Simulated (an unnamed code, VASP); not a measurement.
**GeSe: VASP beside the unnamed code**

Aim: how closely do two programs agree when they are given the same cell, functional and k mesh? The cell is taken from a series of runs on this material, whose earlier steps may have relaxed, scaled, displaced or heated it; both programs get it as it stands.

Main program and level: unnamed code; plane waves, with VASP 6.6.1 beside it; PBEsol.

## 1. Set-up

It takes space group Pnma (No. 62, orthorhombic). The conventional cell has a = 10.781 Å, b = 3.847 Å, c = 4.337 Å, α = 90.00°, β = 90.00°, γ = 90.00°. Nearest to Ge lie 3 Se at 2.56 to 2.58 Å. Nearest to Se lie 3 Ge at 2.56 to 2.58 Å. Farther neighbours and most contacts between anions are not listed.

Structure file:

```cif
data_structure
_symmetry_space_group_name_H-M 'P 1'
_symmetry_Int_Tables_number 1
_cell_length_a 10.7808
_cell_length_b 3.8469
_cell_length_c 4.3366
_cell_angle_alpha 90.000
_cell_angle_beta 90.000
_cell_angle_gamma 90.000
_cell_volume 179.85
loop_
_atom_site_label
_atom_site_type_symbol
_atom_site_fract_x
_atom_site_fract_y
_atom_site_fract_z
_atom_site_occupancy
Ge1 Ge 0.12237 0.75000 0.89213 1
Ge2 Ge 0.62237 0.75000 0.60787 1
Ge3 Ge 0.37763 0.25000 0.39213 1
Ge4 Ge 0.87763 0.25000 0.10787 1
Se5 Se 0.85559 0.75000 0.49946 1
Se6 Se 0.35559 0.75000 0.00054 1
Se7 Se 0.64441 0.25000 0.99946 1
Se8 Se 0.14441 0.25000 0.50054 1
```

## 2. The unnamed code: single point, PBEsol

The unnamed code runs on its PAW soft_1 files.

With cell and atoms fixed, the geometry can't cause a difference; cores, projectors, grids and the points listed under the comparison can.

input.yaml

```yaml
crystal:
  lattice:
    - [10.7807859998, 0.0, 0.0]
    - [0.0, 3.8468873497, 0.0]
    - [0.0, 0.0, 4.336598635]
  atoms:
    - { symbol: Ge, position: [0.1223743411, 0.75, 0.892125244] }
    - { symbol: Ge, position: [0.6223743411, 0.75, 0.607874756] }
    - { symbol: Ge, position: [0.3776256589, 0.25, 0.392125244] }
    - { symbol: Ge, position: [0.8776256589, 0.25, 0.107874756] }
    - { symbol: Se, position: [0.8555920973, 0.75, 0.4994608609] }
    - { symbol: Se, position: [0.3555920973, 0.75, 0.0005391391] }
    - { symbol: Se, position: [0.6444079027, 0.25, 0.9994608609] }
    - { symbol: Se, position: [0.1444079027, 0.25, 0.5005391391] }
kpoints:
  mp_grid: { grid: [2, 6, 5] }
  band_path:
    path:
      - [[0.0, 0.0, 0.0], [0.0, 0.5, 0.0], [0.0, 0.5, 0.5], [0.0, 0.0, 0.5], [0.0, 0.0, 0.0], [0.5, 0.0, 0.0], [0.5, 0.5, 0.0], [0.5, 0.5, 0.5], [0.5, 0.0, 0.5], [0.5, 0.0, 0.0]]
      - [[0.0, 0.0, 0.5], [0.5, 0.0, 0.5]]
      - [[0.5, 0.5, 0.0], [0.0, 0.5, 0.0]]
      - [[0.0, 0.5, 0.5], [0.5, 0.5, 0.5]]
    npoints: 5
scf:
  occupations: { method: fixed }
  n_extra_bands: 12
hamiltonian:
  xc: pbesol
  pseudopotentials: { kind: paw, paw: { folder: soft_1 }, xc_functional: pbe }
output:
  optics:
    e_range: [0, 8]
    de: 0.025
    sigma: 0.1
    nscf_kmesh: { grid: [4, 8, 6] }
    kdotp_interpolation: "on"
    bands: { spectra_wanted_up_to: 8 }
  write_bands: true
```

Run with:

```console
> dft run input.yaml --threads 4 --pin off --max-ram 16384MiB --backend cpu --events-out ev --progress --plain --runs-dir out
```

Numbers of over 12 decimals in the logs are rounded to 6 here.

The program printed:

```text
scf.n_extra_bands = 12 over 60 filled bands (N_el = 120.0): the run solves 72 bands
Engine: dft, x86_64-unknown-linux-gnu
Pseudopotentials: kind: paw
Pseudopotential: Ge, paw, valence charge 14, recommended cutoff 420 eV (normal), soft_1/Ge.paw
Pseudopotential: Se, paw, valence charge 16, recommended cutoff 420 eV (normal), soft_1/Se.paw
Functional definition: PBEsol
  exchange = pbesol_x
  correlation = pbesol_c
Crystal: 8 atoms, lattice volume = 179.849 Å³
Basis set: ecut = 420 eV, 3527 PW (Γ)
Bands: 72, of which v1, the nominal top of the filled ones, is band 60 counted from 1 (59 counted from 0)
Symmetry: 8 space group operations
Space group: Pnma (ITA 62), of the structure as read, at distance tolerance 5.6e-5 Å
k-points: 24 of 60
Non-local potential: Ge, projectors of the file, l = 0: 2, l = 1: 2, l = 2: 3, l = 3: 1
Non-local potential: Se, projectors of the file, l = 0: 2, l = 1: 2, l = 2: 3, l = 3: 1
PAW form: soft (Blöchl's): semilocal exchange-correlation on the pseudo side does not see the compensation charge
PAW frozen core: Ge, regenerated for the run's functional, and the local potential with it (the file was generated under x = pbe(κ = 0.804, μ = 0.219515), c = pbe(β = 0.066725))
PAW frozen core: Se, regenerated for the run's functional, and the local potential with it (the file was generated under x = pbe(κ = 0.804, μ = 0.219515), c = pbe(β = 0.066725))
PAW one-centre angular grid: Ge, 590 points (default); XC on 64 Gauss nodes
PAW one-centre angular grid: Se, 590 points (default); XC on 64 Gauss nodes
Initial density: superposition of atomic densities (chi_scale 0.1, normalization cell, long waves kept (reshape's long-wave potential 0.02 eV rms))
Initial wavefunctions: pseudopotential atomic-orbital guess
Functional: x = pbesol(κ = 0.804, μ = 0.123457), c = pbesol(β = 0.046)
SCF iter   1: F=—  HF=-38713.774622 eV  |F-HF|=—  |Δ(HF+E_count)|=         —  Δρ=3.73e-2  dr2=3.52e0  ethr=3.10e-3  ⟨swp⟩=4.2  Hψ=5241  notcnv=0  defer=188
preconditioner: auto → Resta (q_TF=auto, 2.550 Å⁻¹)  ε∞=4.7  [insulator: Δε(μ)=0.281 eV  Ē_g=9.155 eV  n_scr=56 (ndim 8)  ℏωp=17.5 eV  f_vac=0.000  ε∞_Penn≈4.7]
SCF iter   2: F=—  HF=-38712.858651 eV  |F-HF|=—  |Δ(HF+E_count)|=   9.16e-1  Δρ=1.68e-2  dr2=4.54e-1  ethr=2.94e-3  ⟨swp⟩=2.6  Hψ=2711  notcnv=0  defer=175
SCF iter   3: F=—  HF=-38712.699250 eV  |F-HF|=—  |Δ(HF+E_count)|=   1.59e-1  Δρ=6.46e-3  dr2=5.87e-2  ethr=3.78e-4  ⟨swp⟩=2.4  Hψ=3014  notcnv=0  defer=223
SCF iter   4: F=—  HF=-38712.685169 eV  |F-HF|=—  |Δ(HF+E_count)|=   1.41e-2  Δρ=2.02e-3  dr2=7.33e-3  ethr=4.89e-5  ⟨swp⟩=2.8  Hψ=2868  notcnv=0  defer=233
SCF iter   5: F=—  HF=-38712.685542 eV  |F-HF|=—  |Δ(HF+E_count)|=   3.73e-4  Δρ=4.10e-4  dr2=3.53e-4  ethr=6.11e-6  ⟨swp⟩=2.7  Hψ=2511  notcnv=0  defer=233
SCF iter   6: F=—  HF=-38712.685626 eV  |F-HF|=—  |Δ(HF+E_count)|=   8.43e-5  Δρ=1.28e-4  dr2=2.57e-5  ethr=2.94e-7  ⟨swp⟩=2.0  Hψ=2564  notcnv=0  defer=176
SCF iter   7: F=—  HF=-38712.685601 eV  |F-HF|=—  |Δ(HF+E_count)|=   2.55e-5  Δρ=5.06e-5  dr2=3.64e-6  ethr=2.14e-8  ⟨swp⟩=2.0  Hψ=3042  notcnv=0  defer=126
SCF iter   8: F=—  HF=-38712.685607 eV  |F-HF|=—  |Δ(HF+E_count)|=   5.88e-6  Δρ=1.02e-5  dr2=1.69e-7  ethr=3.03e-9  ⟨swp⟩=2.0  Hψ=3168  notcnv=0  defer=126
SCF iter   9: F=—  HF=-38712.685607 eV  |F-HF|=—  |Δ(HF+E_count)|=   8.66e-8  Δρ=2.02e-6  dr2=6.41e-9  ethr=1.41e-10  ⟨swp⟩=2.0  Hψ=3042  notcnv=0  defer=126
SCF iter  10: F=—  HF=-38712.685607 eV  |F-HF|=—  |Δ(HF+E_count)|=   4.11e-9  Δρ=4.29e-7  dr2=3.06e-10  ethr=5.34e-12  ⟨swp⟩=3.0  Hψ=3058  notcnv=0  defer=126
SCF iter  11: F=—  HF=-38712.685607 eV  |F-HF|=—  |Δ(HF+E_count)|=  1.02e-10  Δρ=8.68e-8  dr2=1.25e-11  ethr=1.00e-12  ⟨swp⟩=2.0  Hψ=2564  notcnv=0  defer=126
SCF iter  12: F=-38712.685607 eV  HF=-38712.685607 eV  |F-HF|=0.00e0  |Δ(HF+E_count)|=  7.28e-12  Δρ=1.95e-8  dr2=6.09e-13  ethr=1.00e-12  ⟨swp⟩=8.9  Hψ=5827  notcnv=0
SCF 1 converged in 12 iterations: F = -38712.685607 eV  dr2 = 6.09e-13
  greatest PAW one-centre occupation: 1.000 electrons in one spin orbital (limit 2), on the Se atom at site 7 (counted from 0), in its partial waves of l = 2
NSCF: frozen V_eff on 64 k-points
NSCF: frozen V_eff on 60 k-points
output.optics: what the bands over the 92 summed would add to eps1, eps2 and the energy-loss function is held between a lower and an upper bound (8 Lanczos steps). eps1, eps2 and their loss function (loss_summed_bands) are given on every row as the summed bands alone make them. Along an axis, on a row where the two bounds hold the loss function to about 1 % of the greater of itself and 0.5 % of |1/eps|, its cell (loss_completed) is given, with the completed eps1 and eps2 that it is formed of (a cell that is left empty reads nan in the table and null in the record). The two bounds hold it so along every axis on all 321 rows up to 8.000 eV. [rest of the remark cut]
SCF converged after 12 iterations
Free energy (F): -38712.685607 eV
Harris-Foulkes:  -38712.685607 eV  (|F-HF|=0.00e0)
Internal energy: -38712.685607 eV  (E = F + TS)
E sigma→0 (E₀):  -38712.685607 eV
Fermi energy:    8.580238 eV
--- Per-component energies (eV) ---
  E_band       = -2091.257330
  E_kinetic    = 808.303927
  E_local      = -18603.008200  (includes V_loc(G=0)·N_el)
  E_nonlocal   = -552.273642
  E_hartree    = 9379.912379
  E_xc         = -624.288010
  E_vxc        = -622.918883  (∫ρ·V_xc dr)
  E_paw        = -16211.015902  (= ΣΔE_a)
  E_vpaw       = -1881.183906  (= ΣTr[D̂ρ^β])
  E_aug_tail   = -0.001418  (compensation charges beyond the density's cutoff)
  E_ewald      = -12918.020298
  E_core_change = 7.705558  (= ΣΔE_core)
  E_smearing   = -0.000000  (= −TS)
  E_closure    = -0.000000  (closes the sum)
  Σ components = -38712.685607   (vs F -38712.685607, Δ=0.00e0)
--- Band table (eV; the first three rows and the last of 24) ---
  k-point 0: bands = [... 56 lower, 7.1235, 7.4641, 7.7009, 8.3749, 9.1904, 11.1910, 11.1929, 11.2585, ... 8 higher]
  k-point 1: bands = [... 56 lower, 7.1897, 7.2153, 8.0976, 8.2602, 9.3112, 10.3881, 10.9670, 11.2263, ... 8 higher]
  k-point 2: bands = [... 56 lower, 7.3284, 7.8494, 8.1660, 8.5802, 9.4145, 10.0823, 10.1692, 10.4237, ... 8 higher]
  k-point 23: bands = [... 56 lower, 7.0231, 7.0231, 7.0231, 7.0231, 11.1690, 11.1690, 11.1690, 11.1690, ... 8 higher]
```

Run time: 86 s. Hardware: 4 threads of Intel Xeon 6975P-C (Granite Rapids), shared host; peak memory 3.7 GiB.

## 3. VASP: single point, PBEsol

The same cell, functional and mesh now go to VASP, with its own data sets.

Lines of VASP's logs that name or quote its potential files are left out.

INCAR

```
SYSTEM = GeSe
PREC = Accurate
ENCUT = 410
EDIFF = 1E-06
NELM = 120
ISMEAR = 0
SIGMA = 0.01
LREAL = .FALSE.
ALGO = Normal
GGA = PS
NBANDS = 49
LORBIT = 11
LWAVE = .FALSE.
LCHARG = .FALSE.
ISIF = 2
LASPH = .TRUE.
GGA_COMPAT = .FALSE.
EFERMI = MIDGAP
KPAR = 2
```

POSCAR

```
GeSe
1.0
   10.7807859998      0.0000000000      0.0000000000
    0.0000000000      3.8468873497      0.0000000000
    0.0000000000      0.0000000000      4.3365986350
Ge Se
4 4
Direct
    0.1223743411      0.7500000000      0.8921252440
    0.6223743411      0.7500000000      0.6078747560
    0.3776256589      0.2500000000      0.3921252440
    0.8776256589      0.2500000000      0.1078747560
    0.8555920973      0.7500000000      0.4994608609
    0.3555920973      0.7500000000      0.0005391391
    0.6444079027      0.2500000000      0.9994608609
    0.1444079027      0.2500000000      0.5005391391
```

KPOINTS

```
Automatic mesh
0
Gamma
2 6 5
0 0 0
```

PAW data sets: Ge_d and Se (PBE family, release 64).

Run with:

```console
> mpirun -np 2 vasp_std
```

The program printed:

```text
[banner, memory and clock lines left out]
running    2 mpi-ranks, on    1 nodes
 distrk:  each k-point on    1 cores,    2 groups
 distr:  one band on    1 cores,    1 groups

 POSCAR found type information on POSCAR GeSe
 POSCAR found :  2 types and       8 ions
|                                                                             |
|               ----> ADVICE to this user running VASP <----                  |
|                                                                             |
|     You enforced a specific xc type in the INCAR file but a different       |
|     [... a line on the potential file left out ...]
|     I HOPE YOU KNOW WHAT YOU ARE DOING!                                     |
|                                                                             |

 LDA part: xc-table for (Slater+PW92), standard interpolation
 POSCAR, INCAR and KPOINTS ok, starting setup
 FFT: planning ... GRIDC
 FFT: planning ... GRID_SOFT
 FFT: planning ... GRID
 WAVECAR not read
 entering main loop
       N       E                     dE             d eps       ncg     rms          rms(c)
DAV:   1     0.825472181858E+03    0.82547E+03   -0.31981E+04  2990   0.311E+03
DAV:   2     0.125186521390E+03   -0.70029E+03   -0.67328E+03  2352   0.865E+02
DAV:   3    -0.255356601349E+02   -0.15072E+03   -0.14385E+03  2762   0.210E+02
DAV:   4    -0.369198023674E+02   -0.11384E+02   -0.11190E+02  2796   0.647E+01
DAV:   5    -0.372909807757E+02   -0.37118E+00   -0.37031E+00  2731   0.120E+01    0.689E+00
DAV:   6    -0.369705050304E+02    0.32048E+00   -0.55178E-01  3323   0.466E+00    0.424E+00
DAV:   7    -0.369359417232E+02    0.34563E-01   -0.25976E-01  3032   0.210E+00    0.854E-01
DAV:   8    -0.369312444077E+02    0.46973E-02   -0.29532E-02  3170   0.137E+00    0.220E-01
DAV:   9    -0.369314102931E+02   -0.16589E-03   -0.32579E-03  2730   0.338E-01    0.792E-02
DAV:  10    -0.369314265821E+02   -0.16289E-04   -0.24609E-04  2868   0.820E-02    0.324E-02
DAV:  11    -0.369314358632E+02   -0.92812E-05   -0.31691E-05  3193   0.444E-02    0.816E-03
DAV:  12    -0.369314334750E+02    0.23883E-05   -0.72762E-06  2644   0.176E-02    0.354E-03
DAV:  13    -0.369314334317E+02    0.43306E-07   -0.96402E-07  1562   0.622E-03
   1 F= -.36931433E+02 E0= -.36931433E+02  d E =0.000000E+00
```

From OUTCAR (step 3):

```text
ion  position               nearest neighbor table
   1  0.122  0.750  0.892-   6 2.56   8 2.58   8 2.58
   2  0.622  0.750  0.608-   5 2.56   7 2.58   7 2.58
   3  0.378  0.250  0.392-   8 2.56   6 2.58   6 2.58
   4  0.878  0.250  0.108-   7 2.56   5 2.58   5 2.58
   5  0.856  0.750  0.499-   2 2.56   4 2.58   4 2.58
   6  0.356  0.750  0.001-   1 2.56   3 2.58   3 2.58
   7  0.644  0.250  0.999-   4 2.56   2 2.58   2 2.58
   8  0.144  0.250  0.501-   3 2.56   1 2.58   1 2.58

  LATTYP: Found a simple orthorhombic cell.
 ALAT       =     3.8468873497
 B/A-ratio  =     1.1273006566
 C/A-ratio  =     2.8024698983

 Subroutine GETGRP returns: Found  8 space group operations
 (whereof  2 operations were pure point group operations)

The static configuration has the point symmetry S_2 .
 The point group associated with its full space group is D_2h.

 Found     24 irreducible k-points:

   k-points           NKPTS =     24   k-points in BZ     NKDIM =     24   number of bands    NBANDS=     49

   dimension x,y,z NGX =    72 NGY =   28 NGZ =   30
   dimension x,y,z NGXF=   144 NGYF=   56 NGZF=   60

   ENCUT  =  410.0 eV  30.13 Ry    5.49 a.u.  17.80  6.35  7.16*2*pi/ulx,y,z

   NELECT =      80.0000    total number of electrons

 k-points in reciprocal lattice and weights: Automatic mesh
   0.00000000  0.00000000  0.00000000       0.017
   0.50000000  0.00000000  0.00000000       0.017
   0.00000000  0.16666667  0.00000000       0.033
   0.50000000  0.16666667  0.00000000       0.033
   0.00000000  0.33333333  0.00000000       0.033
   0.50000000  0.33333333  0.00000000       0.033
   0.00000000  0.50000000  0.00000000       0.017
   0.50000000  0.50000000  0.00000000       0.017
   0.00000000  0.00000000  0.20000000       0.033
[...]
0.00000000  0.50000000  0.40000000       0.033
   0.50000000  0.50000000  0.40000000       0.033

 average (electrostatic) potential at core
       1 -74.4557       2 -74.4557       3 -74.4557       4 -74.4557       5 -53.7200
       6 -53.7200       7 -53.7200       8 -53.7200

 E-fermi :   4.7651

 k-point     1 :       0.0000    0.0000    0.0000
  band No.  band energies     occupation
    ...
     36       2.5762      2.00000
     37       3.0001      2.00000
     38       3.3489      2.00000
     39       3.5847      2.00000
     40       4.2600      2.00000
     41       5.0661      0.00000
     42       7.0618      0.00000
     43       7.0662      0.00000
     44       7.1291      0.00000
     45       7.4639      0.00000
    ...

 k-point     2 :       0.5000    0.0000    0.0000
  band No.  band energies     occupation
    ...
     36       2.2907      2.00000
     37       2.6658      2.00000
     38       2.6658      2.00000
     39       3.9980      2.00000
     40       3.9980      2.00000
     41       6.7085      0.00000
     42       6.7085      0.00000
     43       6.9102      0.00000
     44       6.9102      0.00000
     45       7.9843      0.00000
    ...

 k-point     3 :       0.0000    0.1667    0.0000
  band No.  band energies     occupation
    ...
     36       2.5718      2.00000
     37       2.7307      2.00000
     38       3.6519      2.00000
     39       3.6930      2.00000
     40       4.0211      2.00000
     41       5.2657      0.00000
     42       6.5278      0.00000
     43       7.0825      0.00000
     44       7.5670      0.00000
     45       7.5970      0.00000
    ...

  Total       -0.0577748     -0.1974757     -0.4179065      0.0000000      0.0000000      0.0000000
  in kB       -0.5146827     -1.7591997     -3.7228931      0.0000000      0.0000000      0.0000000
  external PRESSURE =      -1.9989252 kB  Pullay stress =       0.0000000 kB

  energy-cutoff  :      410.00
  volume of cell :      179.85
      direct lattice vectors                 reciprocal lattice vectors
    10.780786000  0.000000000  0.000000000     0.092757615  0.000000000  0.000000000
     0.000000000  3.846887350  0.000000000     0.000000000  0.259950425  0.000000000
     0.000000000  0.000000000  4.336598635     0.000000000  0.000000000  0.230595470

 POSITION                                       TOTAL-FORCE (eV/Angst)
 -----------------------------------------------------------------------------------
      1.31929      2.88517      3.86879        -0.074698      0.000000      0.054767
      6.70968      2.88517      2.63611        -0.074698      0.000000     -0.054767
      4.07110      0.96172      1.70049         0.074698     -0.000000      0.054767
      9.46149      0.96172      0.46781         0.074698     -0.000000     -0.054767
      9.22396      2.88517      2.16596         0.007511     -0.000000      0.057333
      3.83356      2.88517      0.00234         0.007511     -0.000000     -0.057333
      6.94722      0.96172      4.33426        -0.007511     -0.000000      0.057333
      1.55683      0.96172      2.17064        -0.007511     -0.000000     -0.057333
 -----------------------------------------------------------------------------------
    total drift:                                0.000000     -0.000000     -0.000000

  FREE ENERGIE OF THE ION-ELECTRON SYSTEM (eV)
  ---------------------------------------------------
  free  energy   TOTEN  =       -36.9314334317 eV

  energy  without entropy=      -36.9314334317  energy(sigma->0) =      -36.93143343

 total charge
# of ion       s       p       d       tot
------------------------------------------
    1        1.308   0.811  10.028  12.147
    2        1.308   0.811  10.028  12.147
    3        1.308   0.811  10.028  12.147
    4        1.308   0.811  10.028  12.147
    5        1.476   2.305   0.037   3.818
    6        1.476   2.305   0.037   3.818
    7        1.476   2.305   0.037   3.818
    8        1.476   2.305   0.037   3.818
--------------------------------------------------
tot         11.137  12.464  40.259  63.860

[... 3 further parts left out ...]
```

The run ends at a pressure of -0.20 GPa, with forces up to 0.093 eV/Å.

## 4. Comparison

Known differences besides the potentials themselves: fixed occupations in the unnamed code, narrow Gaussian smearing in VASP; the data sets hold 120 valence electrons in the unnamed code (on its PAW soft_1 files) and 80 in VASP; the cutoff is 420 eV in the unnamed code and 410 eV in VASP; the unnamed code makes its cores anew for this functional, VASP keeps those of its PBE data sets. Total energies have different zeros and are not compared.

Compared:

| quantity | unnamed code | VASP | difference |
| --- | --- | --- | --- |
| gap on the k mesh (eV) | 0.610 | 0.602 | +0.008 |

A gap on the mesh is an upper bound, since the band edges may lie between its points.

## 5. Outcome

```yaml
difference_in_gap_on_the_k_mesh_single_point_pbesol: 0.0082 eV
```

**Reading.** The difference in gap on the k mesh is 0.0082 eV (single point, PBEsol), within the 0.08 eV picked in this series as the mark of a large difference. The data sets hold unlike numbers of valence electrons (120 in the unnamed code and 80 in VASP), so part of the differences may come from the potentials. How closely two codes agree says nothing of how well the functional describes the real material.

[Lines on the potential files, build, host, timing and source positions are cut from VASP's logs without a mark.]

[Logs are printed without paths, hosts, clocks, repeated set-up lines and the standing remarks that a program may print on its own settings, such as how far it seeks lower states.]

[Hosts, paths, dates, database ids (printed as entryN), source tags and the programs' standing remarks are cut or masked in the printed files.]

[VASP runs that did not converge can be left out without a line of their own.]
